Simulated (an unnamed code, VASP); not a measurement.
**Cross-check of In2O3 between VASP and the unnamed code**

One calculation is typed for both programs; each brings its own data sets. How far apart do they land? The cell is taken from a series of runs on this material, whose earlier steps may have relaxed, scaled, displaced or heated it; both programs get it as it stands.

Calculated with the unnamed code; plane waves, with VASP 6.6.1 beside it; LDA.

## Step 1: The starting structure

Symmetry: R-3c, No. 167, trigonal system. Conventional cell: a = 5.462 Å, b = 5.462 Å, c = 14.372 Å, α = 90.00°, β = 90.00°, γ = 120.00°. In has 6 O at 2.11 to 2.24 Å nearest. Nearest to O lie 4 In at 2.11 to 2.24 Å. Farther neighbours and most contacts between anions are not listed.

## Step 2: VASP: single point, LDA

With cell and atoms fixed, the geometry can't cause a difference; cores, projectors, grids and the points listed under the comparison can.

Lines of VASP's logs that name or quote its potential files are left out.

INCAR reads:

```
SYSTEM = In2O3
PREC = Accurate
ENCUT = 520
EDIFF = 1E-06
NELM = 120
ISMEAR = -1
SIGMA = 0.02
LREAL = .FALSE.
ALGO = Normal
GGA = PW92
NBANDS = 54
LORBIT = 11
LWAVE = .FALSE.
LCHARG = .FALSE.
ISIF = 2
LASPH = .TRUE.
GGA_COMPAT = .FALSE.
EFERMI = MIDGAP
KPAR = 2
```

POSCAR reads:

```
In2O3
1.0
    2.7308911344      1.5766807316      4.7907172002
   -2.7308911344      1.5766807316      4.7907172002
    0.0000000000     -3.1533614632      4.7907172002
In O
4 6
Direct
    0.3576777492      0.3576777492      0.3576777492
    0.1423222508      0.1423222508      0.1423222508
    0.6423222508      0.6423222508      0.6423222508
    0.8576777492      0.8576777492      0.8576777492
    0.5455329468      0.9544670532      0.2500000000
    0.2500000000      0.5455329468      0.9544670532
    0.9544670532      0.2500000000      0.5455329468
    0.4544670532      0.0455329468      0.7500000000
    0.7500000000      0.4544670532      0.0455329468
    0.0455329468      0.7500000000      0.4544670532
```

KPOINTS reads:

```
Automatic mesh
0
Gamma
6 6 6
0 0 0
```

PAW data sets: In_d and O (LDA family, release 64).

Run with:

```
mpirun -np 2 vasp_std
```

Numbers of over 12 decimals in the logs are rounded to 6 here.

Output:

```text
[banner, memory and clock lines left out]
running    2 mpi-ranks, on    1 nodes
 distrk:  each k-point on    1 cores,    2 groups
 distr:  one band on    1 cores,    1 groups

 POSCAR found type information on POSCAR InO
 POSCAR found :  2 types and      10 ions
|                                                                             |
|               ----> ADVICE to this user running VASP <----                  |
|                                                                             |
|     You enforced a specific xc type in the INCAR file but a different       |
|     [... a line on the potential file left out ...]
|     I HOPE YOU KNOW WHAT YOU ARE DOING!                                     |
|                                                                             |

 LDA part: xc-table for (Slater(with rela. corr.)+PW92), standard interpolation
 POSCAR, INCAR and KPOINTS ok, starting setup
 FFT: planning ... GRIDC
 FFT: planning ... GRID_SOFT
 FFT: planning ... GRID
 WAVECAR not read
 entering main loop
       N       E                     dE             d eps       ncg     rms          rms(c)
DAV:   1     0.126481153332E+04    0.12648E+04   -0.41470E+04  3566   0.237E+03
DAV:   2     0.189901813743E+03   -0.10749E+04   -0.10295E+04  3592   0.654E+02
DAV:   3    -0.526823360001E+02   -0.24258E+03   -0.23554E+03  3808   0.278E+02
DAV:   4    -0.730377292440E+02   -0.20355E+02   -0.20176E+02  4728   0.864E+01
DAV:   5    -0.734509179979E+02   -0.41319E+00   -0.41213E+00  4378   0.132E+01    0.235E+01
DAV:   6    -0.638074472008E+02    0.96435E+01   -0.37471E+01  5324   0.637E+01    0.195E+01
DAV:   7    -0.638498122799E+02   -0.42365E-01   -0.36501E+00  4098   0.114E+01    0.459E+00
DAV:   8    -0.637435725962E+02    0.10624E+00   -0.31793E-01  5336   0.363E+00    0.233E+00
DAV:   9    -0.636998968956E+02    0.43676E-01   -0.57652E-02  5512   0.305E+00    0.439E-01
DAV:  10    -0.636969488394E+02    0.29481E-02   -0.17764E-02  5114   0.133E+00    0.123E-01
DAV:  11    -0.636971475804E+02   -0.19874E-03   -0.15891E-03  4392   0.242E-01    0.669E-02
DAV:  12    -0.636971247022E+02    0.22878E-04   -0.24521E-04  5504   0.116E-01    0.263E-02
DAV:  13    -0.636971232147E+02    0.14875E-05   -0.23958E-05  5096   0.488E-02    0.503E-03
DAV:  14    -0.636971231559E+02    0.58822E-07   -0.72570E-07  2350   0.694E-03
   1 F= -.63697123E+02 E0= -.63697123E+02  d E =-.582165E-15
```

Hardware: 2 MPI ranks of Intel Xeon Platinum 8488C (Sapphire Rapids), shared host.

OUTCAR, selected parts (step 2):

```text
ion  position               nearest neighbor table
   1  0.358  0.358  0.358-  10 2.11   8 2.11   9 2.11   5 2.24   7 2.24   6 2.24   2 3.10   3 3.23
                             3 3.23   3 3.23   2 3.58   2 3.58   2 3.58   4 3.96   4 3.96   4 3.96
   2  0.142  0.142  0.142-   9 2.11   8 2.11  10 2.11   5 2.24   7 2.24   6 2.24   1 3.10   4 3.23
                             4 3.23   4 3.23   1 3.58   1 3.58   1 3.58   3 3.96   3 3.96   3 3.96
   3  0.642  0.642  0.642-   7 2.11   5 2.11   6 2.11   8 2.24   9 2.24  10 2.24   4 3.10   1 3.23
                             1 3.23   1 3.23   4 3.58   4 3.58   4 3.58   2 3.96   2 3.96   2 3.96
   4  0.858  0.858  0.858-   6 2.11   5 2.11   7 2.11   8 2.24   9 2.24  10 2.24   3 3.10   2 3.23
                             2 3.23   2 3.23   3 3.58   3 3.58   3 3.58   1 3.96   1 3.96   1 3.96
   5  0.546  0.954  0.250-   3 2.11   4 2.11   1 2.24   2 2.24
   6  0.250  0.546  0.954-   4 2.11   3 2.11   1 2.24   2 2.24
   7  0.954  0.250  0.546-   3 2.11   4 2.11   1 2.24   2 2.24
   8  0.454  0.046  0.750-   1 2.11   2 2.11   3 2.24   4 2.24
   9  0.750  0.454  0.046-   2 2.11   1 2.11   3 2.24   4 2.24
  10  0.046  0.750  0.454-   1 2.11   2 2.11   3 2.24   4 2.24

  LATTYP: Found a trigonal (rhomboedric) cell.
 ALAT       =     5.7353866312
 COS(alpha) =     0.5465667418

 Subroutine GETGRP returns: Found 12 space group operations
 (whereof  6 operations were pure point group operations)

The static configuration has the point symmetry S_6 .
 The point group associated with its full space group is D_3d.

 Found     32 irreducible k-points:

   k-points           NKPTS =     32   k-points in BZ     NKDIM =     32   number of bands    NBANDS=     54

   dimension x,y,z NGX =    48 NGY =   48 NGZ =   48
   dimension x,y,z NGXF=    96 NGYF=   96 NGZF=   96

   ENCUT  =  520.0 eV  38.22 Ry    6.18 a.u.  10.66 10.66 10.66*2*pi/ulx,y,z

   NELECT =      88.0000    total number of electrons

 k-points in reciprocal lattice and weights: Automatic mesh
   0.00000000  0.00000000  0.00000000       0.005
   0.16666667 -0.00000000 -0.00000000       0.028
   0.33333333 -0.00000000 -0.00000000       0.028
   0.50000000  0.00000000  0.00000000       0.014
   0.16666667  0.16666667 -0.00000000       0.028
   0.33333333  0.16666667 -0.00000000       0.056
   0.50000000  0.16666667  0.00000000       0.056
  -0.33333333  0.16666667  0.00000000       0.056
  -0.16666667  0.16666667  0.00000000       0.028
[...]
-0.33333333  0.50000000  0.33333333       0.028
   0.50000000  0.50000000  0.50000000       0.005

 average (electrostatic) potential at core
       1 -92.3700       2 -92.3700       3 -92.3700       4 -92.3700       5 -68.7297
       6 -68.7297       7 -68.7297       8 -68.7297       9 -68.7297      10 -68.7297

 E-fermi :   6.2015

 k-point     1 :       0.0000    0.0000    0.0000
  band No.  band energies     occupation
    ...
     40       5.1378      2.00000
     41       5.2613      2.00000
     42       5.2613      2.00000
     43       5.5127      2.00000
     44       5.5127      2.00000
     45       6.8594      0.00000
     46      10.9533      0.00000
     47      11.8073      0.00000
     48      12.7378      0.00000
     49      14.7815      0.00000
    ...

 k-point     2 :       0.1667   -0.0000   -0.0000
  band No.  band energies     occupation
    ...
     40       5.0327      2.00000
     41       5.2790      2.00000
     42       5.3264      2.00000
     43       5.3463      2.00000
     44       5.4827      2.00000
     45       7.7316      0.00000
     46      11.2858      0.00000
     47      11.6697      0.00000
     48      12.4617      0.00000
     49      13.7939      0.00000
    ...

 k-point     3 :       0.3333   -0.0000   -0.0000
  band No.  band energies     occupation
    ...
     40       4.8878      2.00000
     41       4.9026      2.00000
     42       4.9978      2.00000
     43       5.3979      2.00000
     44       5.5437      2.00000
     45       9.1561      0.00000
     46      11.4317      0.00000
     47      11.5589      0.00000
     48      11.7813      0.00000
     49      13.3264      0.00000
    ...

  Total        0.4754474      0.4754474      0.3648129      0.0000000      0.0000000      0.0000000
  in kB        6.1547888      6.1547888      4.7225970      0.0000000      0.0000000      0.0000000
  external PRESSURE =       5.6773915 kB  Pullay stress =       0.0000000 kB

  energy-cutoff  :      520.00
  volume of cell :      123.77
      direct lattice vectors                 reciprocal lattice vectors
     2.730891134  1.576680732  4.790717200     0.183090418  0.105707302  0.069579004
    -2.730891134  1.576680732  4.790717200    -0.183090418  0.105707302  0.069579004
     0.000000000 -3.153361463  4.790717200     0.000000000 -0.211414605  0.069579004

 POSITION                                       TOTAL-FORCE (eV/Angst)
 -----------------------------------------------------------------------------------
      0.00000      0.00000      5.14060        -0.000000     -0.000000     -0.002708
      0.00000      0.00000      2.04548        -0.000000     -0.000000      0.002708
      0.00000      0.00000      9.23155        -0.000000     -0.000000      0.002708
      0.00000      0.00000     12.32667        -0.000000     -0.000000     -0.002708
     -1.11675      1.57668      8.38376        -0.004181     -0.000000     -0.000000
     -0.80707     -1.75548      8.38376         0.002090     -0.003621     -0.000000
      1.92382      0.17880      8.38376         0.002090      0.003621     -0.000000
      1.11675     -1.57668      5.98840         0.004181     -0.000000     -0.000000
      0.80707      1.75548      5.98840        -0.002090      0.003621     -0.000000
     -1.92382     -0.17880      5.98840        -0.002090     -0.003621     -0.000000
 -----------------------------------------------------------------------------------
    total drift:                                0.000000     -0.000000      0.000000

  FREE ENERGIE OF THE ION-ELECTRON SYSTEM (eV)
  ---------------------------------------------------
  free  energy   TOTEN  =       -63.6971231559 eV

  energy  without entropy=      -63.6971231559  energy(sigma->0) =      -63.69712316

 total charge
# of ion       s       p       d       tot
------------------------------------------
    1        0.663   0.696  10.079  11.439
    2        0.663   0.696  10.079  11.439
    3        0.663   0.696  10.079  11.439
    4        0.663   0.696  10.079  11.439
    5        1.553   3.439   0.000   4.992
    6        1.553   3.439   0.000   4.992
    7        1.553   3.439   0.000   4.992
    8        1.553   3.439   0.000   4.992
    9        1.553   3.439   0.000   4.992
   10        1.553   3.439   0.000   4.992
--------------------------------------------------
tot         11.969  23.421  40.317  75.706

[... 3 further parts left out ...]
```

The run ends at a pressure of 0.57 GPa, with forces up to 0.0042 eV/Å.

## Step 3: unnamed code: single point, LDA

The unnamed code runs on its default PAW (the set named soft_2) files.

The same cell, functional (in two slightly different forms), mesh and smearing now go to the unnamed code, which takes its cutoff from its data sets.

input.yaml reads:

```yaml
crystal:
  lattice:
    - [2.7308911344, 1.5766807316, 4.7907172002]
    - [-2.7308911344, 1.5766807316, 4.7907172002]
    - [0.0, -3.1533614632, 4.7907172002]
  atoms:
    - { symbol: In, position: [0.3576777492, 0.3576777492, 0.3576777492] }
    - { symbol: In, position: [0.1423222508, 0.1423222508, 0.1423222508] }
    - { symbol: In, position: [0.6423222508, 0.6423222508, 0.6423222508] }
    - { symbol: In, position: [0.8576777492, 0.8576777492, 0.8576777492] }
    - { symbol: O, position: [0.5455329468, 0.9544670532, 0.25] }
    - { symbol: O, position: [0.25, 0.5455329468, 0.9544670532] }
    - { symbol: O, position: [0.9544670532, 0.25, 0.5455329468] }
    - { symbol: O, position: [0.4544670532, 0.0455329468, 0.75] }
    - { symbol: O, position: [0.75, 0.4544670532, 0.0455329468] }
    - { symbol: O, position: [0.0455329468, 0.75, 0.4544670532] }
kpoints:
  mp_grid: { grid: [6, 6, 6] }
  band_path:
    path:
      - [[0.0, 0.0, 0.0], [0.5, 0.5, 0.5], [0.76183349, 0.23816651, 0.5]]
      - [[0.5, -0.23816651, 0.23816651], [0.5, 0.0, 0.0], [0.0, 0.0, 0.0], [0.36908326, -0.36908326, 0.0]]
      - [[0.63091674, 0.0, 0.36908326], [0.5, 0.0, 0.5], [0.0, 0.0, 0.0]]
    npoints: 10
hamiltonian:
  xc: lda
scf:
  occupations: { method: fermi_dirac, width: 0.02 }
  n_extra_bands: 7
output:
  eigenvalues: true
```

Run with:

```
dft run input.yaml --threads 3 --pin off --max-ram 92160MiB --backend cuda --events-out ev --progress --plain --runs-dir out --devices 1 --max-vram 13GiB
```

Output:

```text
scf.n_extra_bands = 7 over 44 filled bands (N_el = 88.0): the run solves 51 bands
GPUs: using 1 of 1 available (devices: 1).
Engine: dft, x86_64-unknown-linux-gnu
Pseudopotentials: kind: paw
Pseudopotential: In, paw, valence charge 13, recommended cutoff 420 eV (normal), In.paw
Pseudopotential: O, paw, valence charge 6, recommended cutoff 420 eV (normal), O.paw
Functional definition: SPW92
  exchange = slater_x
  correlation = pw_c
device memory: the entry about to start is reckoned to put 2.9 GiB on a device that reports 54.9 GiB free (of which the cap on the GPU budget leaves the run 13.0 GiB)
GPU FFT provider: cuFFT
GPU libraries: cuBLAS 13.8.2, cuFFT 12.4.0, cuSOLVER 12.3.4
Crystal: 10 atoms, lattice volume = 123.766 Å³
Basis set: ecut = 420 eV, 2417 PW (Γ)
Bands: 51, of which v1, the nominal top of the filled ones, is band 44 counted from 1 (43 counted from 0)
Symmetry: 12 space group operations
Space group: R-3c (ITA 167), of the structure as read, at distance tolerance 5.0e-5 Å
k-points: 32 of 216
Non-local potential: In, projectors of the file, l = 0: 2, l = 1: 2, l = 2: 2, l = 3: 2
Non-local potential: O, projectors of the file, l = 0: 2, l = 1: 2, l = 2: 1
PAW form: soft (Blöchl's): semilocal exchange-correlation on the pseudo side does not see the compensation charge
PAW frozen core: In, regenerated for the run's functional, and the local potential with it (the file was generated under x = pbe(κ = 0.804, μ = 0.219515), c = pbe(β = 0.066725))
PAW frozen core: O, regenerated for the run's functional, and the local potential with it (the file was generated under x = pbe(κ = 0.804, μ = 0.219515), c = pbe(β = 0.066725))
PAW one-centre angular grid: In, 590 points (default); XC on 64 Gauss nodes
PAW one-centre angular grid: O, 110 points (default); XC on 64 Gauss nodes
Initial density: superposition of atomic densities (neutral atoms: chi_scale 0, normalization atom), corrected by the library's trained network
Initial wavefunctions: pseudopotential atomic-orbital guess
GPU buffer pool allocated for 64000 grid points (all kernels)
GPU transforms: local potential and band sums: pruned to the plane-wave sphere, on 40×40×40
Functional: x = slater, c = lda
SCF iter   1: F=—  HF=-25161.488813 eV  |F-HF|=—  |Δ(HF+E_count)|=         —  Δρ=1.98e-2  dr2=4.07e-1  ethr=1.77e-3  ⟨swp⟩=7.4  Hψ=6136  notcnv=0
preconditioner: auto → Resta (q_TF=auto, 2.578 Å⁻¹)  ε∞=5.3  [insulator: Δε(μ)=1.105 eV  Ē_g=15.188 eV  σ=0.020 eV  W_gap=1.00  n_scr=32 (ndim 8)  ℏωp=31.3 eV  f_vac=0.017  D(μ)=0.00/eV (n_scr^D=0)  ε∞_Penn≈5.3]
SCF iter   2: F=—  HF=-25161.375020 eV  |F-HF|=—  |Δ(HF+E_count)|=   1.14e-1  Δρ=5.34e-3  dr2=1.58e-2  ethr=4.63e-4  ⟨swp⟩=2.1  Hψ=2550  notcnv=0  defer=32
SCF iter   3: F=—  HF=-25161.369702 eV  |F-HF|=—  |Δ(HF+E_count)|=   5.32e-3  Δρ=2.14e-3  dr2=3.64e-3  ethr=1.80e-5  ⟨swp⟩=2.1  Hψ=3009  notcnv=0  defer=32
SCF iter   4: F=—  HF=-25161.368664 eV  |F-HF|=—  |Δ(HF+E_count)|=   1.04e-3  Δρ=4.71e-4  dr2=1.78e-4  ethr=4.13e-6  ⟨swp⟩=2.0  Hψ=2866  notcnv=0  defer=32
SCF iter   5: F=—  HF=-25161.368292 eV  |F-HF|=—  |Δ(HF+E_count)|=   3.72e-4  Δρ=7.61e-5  dr2=7.31e-6  ethr=2.03e-7  ⟨swp⟩=1.0  Hψ=1600  notcnv=0  defer=32
SCF iter   6: F=—  HF=-25161.368516 eV  |F-HF|=—  |Δ(HF+E_count)|=   2.24e-4  Δρ=1.27e-5  dr2=3.01e-7  ethr=8.31e-9  ⟨swp⟩=2.4  Hψ=2690  notcnv=0  defer=32
SCF iter   7: F=-25161.368516 eV  HF=-25161.368516 eV  |F-HF|=5.46e-11  |Δ(HF+E_count)|=   9.34e-9  Δρ=2.54e-6  dr2=8.97e-9  ethr=1.14e-10  ⟨swp⟩=9.0  Hψ=4207  notcnv=0
SCF 1 converged in 7 iterations: F = -25161.368516 eV  dr2 = 8.97e-9
  greatest PAW one-centre occupation: 0.991 electrons in one spin orbital (limit 2), on the In atom at site 3 (counted from 0), in its partial waves of l = 2
device memory: the entry about to start is reckoned to put 2.9 GiB on a device that reports 53.5 GiB free (of which the cap on the GPU budget leaves the run 13.0 GiB)
NSCF: frozen V_eff on 73 k-points
SCF converged after 7 iterations
Free energy (F): -25161.368516 eV
Harris-Foulkes:  -25161.368516 eV  (|F-HF|=5.46e-11)
Internal energy: -25161.368516 eV  (E = F + TS)
E sigma→0 (E₀):  -25161.368516 eV
Fermi energy:    9.564602 eV
--- Per-component energies (eV) ---
  E_band       = 35.226729
  E_kinetic    = 2033.181005
  E_local      = -5805.064234  (includes V_loc(G=0)·N_el)
  E_nonlocal   = 1797.700829
  E_hartree    = 2219.200768
  E_xc         = -1283.570211
  E_vxc        = -958.229774  (∫ρ·V_xc dr)
  E_paw        = -16968.932966  (= ΣΔE_a)
  E_vpaw       = -1470.777425  (= ΣTr[D̂ρ^β])
  E_aug_tail   = 0.014847  (compensation charges beyond the density's cutoff)
  E_ewald      = -7155.618229
  E_core_change = 1.719675  (= ΣΔE_core)
  E_smearing   = -0.000000  (= −TS)
  E_closure    = -0.000000  (closes the sum)
  Σ components = -25161.368516   (vs F -25161.368516, Δ=0.00e0)
--- Band table (eV; the first three rows and the last of 32) ---
  k-point 0: bands = [... 40 lower, 8.6104, 8.6104, 8.8612, 8.8612, 10.1809, 14.2988, 15.1240, 16.0729, ... 3 higher]
  k-point 1: bands = [... 40 lower, 8.6284, 8.6754, 8.6955, 8.8304, 11.0587, 14.6277, 14.9884, 15.7971, ... 3 higher]
  k-point 2: bands = [... 40 lower, 8.2518, 8.3466, 8.7467, 8.8914, 12.4851, 14.7550, 14.8882, 15.1155, ... 3 higher]
  k-point 31: bands = [... 40 lower, 8.6925, 8.6925, 8.6925, 8.6925, 13.3001, 13.3001, 16.0683, 16.0683, ... 3 higher]
```

It took 16 s on 1 × NVIDIA H100 80GB HBM3 (shared by up to 6 runs) with 3 threads of AMD EPYC 7R13 (Zen 3), shared host; peak memory 0.9 GiB.

In the SCF lines HF is the Harris–Foulkes energy and dr2 the Hartree energy of the density residual, in eV; the loop may stop once dr2 is under the threshold and the program's other checks hold. Hψ counts applications of the Hamiltonian.

## Step 4: Side by side

Known differences besides the potentials themselves: the cutoff is 420 eV in the unnamed code and 520 eV in VASP; VASP's log shows a relativistic correction to its local exchange, the unnamed code's none. Total energies have different zeros and are not compared.

Both answers:

```csv
quantity,unnamed code,VASP,difference
gap on the k mesh (eV),1.290,1.316,-0.026
```

A gap on the mesh is an upper bound, since the band edges may lie between its points.

## Step 5: Outcome

```yaml
difference_in_gap_on_the_k_mesh_single_point_lda: -0.026 eV
```

What this shows: The difference in gap on the k mesh is -0.026 eV (single point, LDA), within the 0.08 eV picked in this series as the mark of a large difference. Such differences can come from data sets, numerical settings and the points named under the comparisons, not from the functional's error against experiment.

[Lines on the potential files, build, host, timing and source positions are cut from VASP's logs without a mark.]

[Logs are printed without paths, hosts, clocks, repeated set-up lines and the standing remarks that a program may print on its own settings, such as how far it seeks lower states.]

[Hosts, paths, dates, database ids (printed as entryN), source tags and the programs' standing remarks are cut or masked in the printed files.]

[VASP runs that did not converge can be left out without a line of their own.]
